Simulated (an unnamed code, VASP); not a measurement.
# TiAs (P6_3/mmc) in two plane-wave programs, part 2 of 2

Aim: how closely do two programs agree when they are given the same cell, functional and k mesh? The cell is taken from a series of runs on this material, whose earlier steps may have relaxed, scaled, displaced or heated it; both programs get it as it stands.

VASP 6.6.1 and the unnamed code.

So far: The structure; the unnamed code: relaxation of cell and atoms, PBE; VASP: relaxation of cell and atoms, PBE.

**3. VASP: relaxation of cell and atoms, PBE (continued)**

Level of this step: PBE; plane waves and PAW (Ti_sv, As) (VASP).

Numbers of over 12 decimals in the logs are rounded to 6 here.

OUTCAR, selected parts (step 3):

```text
ion  position               nearest neighbor table
   1  0.333  0.667  0.117-   5 2.54   5 2.54   5 2.54   8 2.64   8 2.64   8 2.64
   2  0.667  0.333  0.617-   6 2.54   6 2.54   6 2.54   7 2.64   7 2.64   7 2.64
   3  0.667  0.333  0.883-   5 2.54   5 2.54   5 2.54   7 2.64   7 2.64   7 2.64
   4  0.333  0.667  0.383-   6 2.54   6 2.54   6 2.54   8 2.64   8 2.64   8 2.64
   5  0.000  0.000  0.000-   3 2.54   1 2.54   1 2.54   3 2.54   1 2.54   3 2.54
   6  0.000  0.000  0.500-   2 2.54   4 2.54   4 2.54   2 2.54   4 2.54   2 2.54
   7  0.333  0.667  0.750-   2 2.64   3 2.64   2 2.64   3 2.64   2 2.64   3 2.64
   8  0.667  0.333  0.250-   1 2.64   4 2.64   1 2.64   4 2.64   1 2.64   4 2.64

  LATTYP: Found a hexagonal cell.
 ALAT       =     3.6444530000
 C/A-ratio  =     3.3046056569

 Subroutine GETGRP returns: Found 24 space group operations
 (whereof 12 operations were pure point group operations)

The static configuration has the point symmetry D_3d.
 The point group associated with its full space group is D_6h.

 Found     57 irreducible k-points:

   k-points           NKPTS =     57   k-points in BZ     NKDIM =     57   number of bands    NBANDS=     42

   dimension x,y,z NGX =    28 NGY =   28 NGZ =   90
   dimension x,y,z NGXF=    56 NGYF=   56 NGZF=  180

   ENCUT  =  500.0 eV  36.75 Ry    6.06 a.u.   6.64  6.64 21.96*2*pi/ulx,y,z

   NELECT =      68.0000    total number of electrons

 k-points in reciprocal lattice and weights: Automatic mesh
   0.00000000  0.00000000  0.00000000       0.002
   0.08333333  0.00000000  0.00000000       0.010
   0.16666667  0.00000000  0.00000000       0.010
   0.25000000  0.00000000  0.00000000       0.010
   0.33333333  0.00000000  0.00000000       0.010
   0.41666667  0.00000000  0.00000000       0.010
   0.50000000  0.00000000  0.00000000       0.005
   0.08333333  0.08333333  0.00000000       0.010
   0.16666667  0.08333333  0.00000000       0.021
[...]
0.33333333  0.25000000  0.50000000       0.021
   0.33333333  0.33333333  0.50000000       0.003

 average (electrostatic) potential at core
       1 -73.6248       2 -73.6248       3 -73.6248       4 -73.6248       5 -46.7840
       6 -46.7840       7 -46.6080       8 -46.6080

 E-fermi :   7.8599

 k-point     1 :       0.0000    0.0000    0.0000
  band No.  band energies     occupation
    ...
     30       7.0872      2.00000
     31       7.5738      1.99347
     32       7.5738      1.99347
     33       7.6767      1.94997
     34       7.6767      1.94997
     35       8.2124      0.00173
     36       8.2124      0.00173
     37       8.3046      0.00027
     38       8.3046      0.00027
     39       8.4128      0.00003
    ...

 k-point     2 :       0.0833    0.0000    0.0000
  band No.  band energies     occupation
    ...
     30       6.9072      2.00000
     31       7.1878      2.00000
     32       7.2673      1.99999
     33       7.3036      1.99997
     34       7.7479      1.80761
     35       7.9281      0.40668
     36       8.1849      0.00300
     37       8.2557      0.00073
     38       8.2890      0.00037
     39       8.7982      0.00000
    ...

 k-point     3 :       0.1667    0.0000    0.0000
  band No.  band energies     occupation
    ...
     30       6.0949      2.00000
     31       6.4623      2.00000
     32       6.8881      2.00000
     33       7.0855      2.00000
     34       7.6686      1.95734
     35       7.9523      0.27199
     36       8.1630      0.00464
     37       8.1777      0.00346
     38       8.2846      0.00041
     39       8.8366      0.00000
    ...

  Total       -0.0045210     -0.0045210      0.0121082      0.0000000     -0.0000000      0.0000000
  in kB       -0.0518306     -0.0518306      0.1388143      0.0000000     -0.0000000      0.0000000
  external PRESSURE =       0.0117177 kB  Pullay stress =       0.0000000 kB

  energy-cutoff  :      500.00
  volume of cell :      139.75
      direct lattice vectors                 reciprocal lattice vectors
     3.651842139 -0.000000001 -0.000000000     0.273834400  0.158098402  0.000000000
    -1.825921571  3.162588183  0.000000000     0.000000000  0.316196717  0.000000000
    -0.000000000 -0.000000000 12.100406426     0.000000000 -0.000000000  0.082641852

 POSITION                                       TOTAL-FORCE (eV/Angst)
 -----------------------------------------------------------------------------------
     -0.00000      2.10839      1.41906         0.000000      0.000000      0.002474
      1.82592      1.05420      7.46926         0.000000      0.000000      0.002474
      1.82592      1.05420     10.68134        -0.000000     -0.000000     -0.002474
     -0.00000      2.10839      4.63114         0.000000     -0.000000     -0.002474
     -0.00000      0.00000      0.00000        -0.000000     -0.000000      0.000000
     -0.00000     -0.00000      6.05020        -0.000000     -0.000000      0.000000
     -0.00000      2.10839      9.07530        -0.000000      0.000000      0.000000
      1.82592      1.05420      3.02510        -0.000000     -0.000000      0.000000
 -----------------------------------------------------------------------------------
    total drift:                               -0.002605      0.000321     -0.000349

  FREE ENERGIE OF THE ION-ELECTRON SYSTEM (eV)
  ---------------------------------------------------
  free  energy   TOTEN  =       -57.4415476091 eV

  energy  without entropy=      -57.4099968905  energy(sigma->0) =      -57.42577225

 reached required accuracy - stopping structural energy minimisation

 total charge
# of ion       s       p       d       tot
------------------------------------------
    1        2.158   6.122   1.955  10.235
    2        2.158   6.122   1.955  10.235
    3        2.158   6.122   1.955  10.235
    4        2.158   6.122   1.955  10.235
    5        1.208   1.688   0.059   2.955
    6        1.208   1.688   0.059   2.955
    7        1.207   1.602   0.041   2.850
    8        1.207   1.602   0.041   2.850
--------------------------------------------------
tot         13.463  31.068   8.018  52.550

[... 3 further parts left out ...]
```

CONTCAR:

```
TiAs
   1.00000000000000
     3.6518421386731501   -0.0000000011674638   -0.0000000000000000
    -1.8259215713613799    3.1625881831099174    0.0000000000000000
    -0.0000000000000000   -0.0000000000000000   12.1004064257105455
  Ti              As
     4     4
Direct
     0.3333334248000028    0.6666666667000030    0.1172738775114488
     0.6666668495999986    0.3333333332999970    0.6172738775114488
     0.6666668495999986    0.3333333332999970    0.8827261224885512
     0.3333334248000028    0.6666666667000030    0.3827261224885512
     0.0000000000000000    0.0000000000000000    0.0000000000000000
     0.0000000000000000    0.0000000000000000    0.5000000000000000
     0.3333334248000028    0.6666666667000030    0.7500000000000000
     0.6666668495999986    0.3333333332999970    0.2500000000000000
```

The run keeps the 24 symmetry operations of its start, so it cannot find a distortion of lower symmetry.

**4. Differences**

Known differences besides the potentials themselves: the data sets hold 108 valence electrons in the unnamed code (on its default PAW (the set named soft_2) files) and 68 in VASP; the cutoff is 420 eV in the unnamed code and 500 eV in VASP; the unnamed code adds a Pulay correction to the stress that steers its cell, VASP none. Total energies have different zeros and are not compared.

Compared:

| quantity | unnamed code | VASP | difference |
| --- | --- | --- | --- |
| volume (Å³) | 139.51 | 139.75 | -0.17 % |
| edge a after relaxation, in the typed setting (Å) | 3.649 | 3.652 | -0.07 % |
| edge c after relaxation, in the typed setting (Å) | 12.096 | 12.100 | -0.04 % |

**5. Summary of results**

| Item | Value |
| --- | --- |
| difference in volume (relaxation of cell and atoms, PBE) | -0.17 % |

The difference in volume is -0.17 % (relaxation of cell and atoms, PBE), within the 1.2 % picked in this series as the mark of a large difference, as far as the stopping tolerances let one tell. The data sets hold unlike numbers of valence electrons (108 in the unnamed code and 68 in VASP), so part of the differences may come from the potentials. Such differences can come from data sets, numerical settings and the points named under the comparisons, not from the functional's error against experiment.

What the underlying runs cost (cell relaxation, PBE, TiAs, 8 atoms, k-mesh 12×12×4), on shared hosts:

| program | cutoff | hardware | wall time |
| --- | --- | --- | --- |
| VASP | 500 eV | 2 MPI ranks of Intel Xeon 6975P-C (Granite Rapids) | not given |
| unnamed code | 420 eV | 1 thread of Intel Xeon Platinum 8488C (Sapphire Rapids) | 79 s |

[Lines on the potential files, build, host, timing and source positions are cut from VASP's logs without a mark.]

[Logs are printed without paths, hosts, clocks, repeated set-up lines and the standing remarks that a program may print on its own settings, such as how far it seeks lower states.]

[Hosts, paths, dates, database ids (printed as entryN), source tags and the programs' standing remarks are cut or masked in the printed files.]

[VASP runs that did not converge can be left out without a line of their own.]
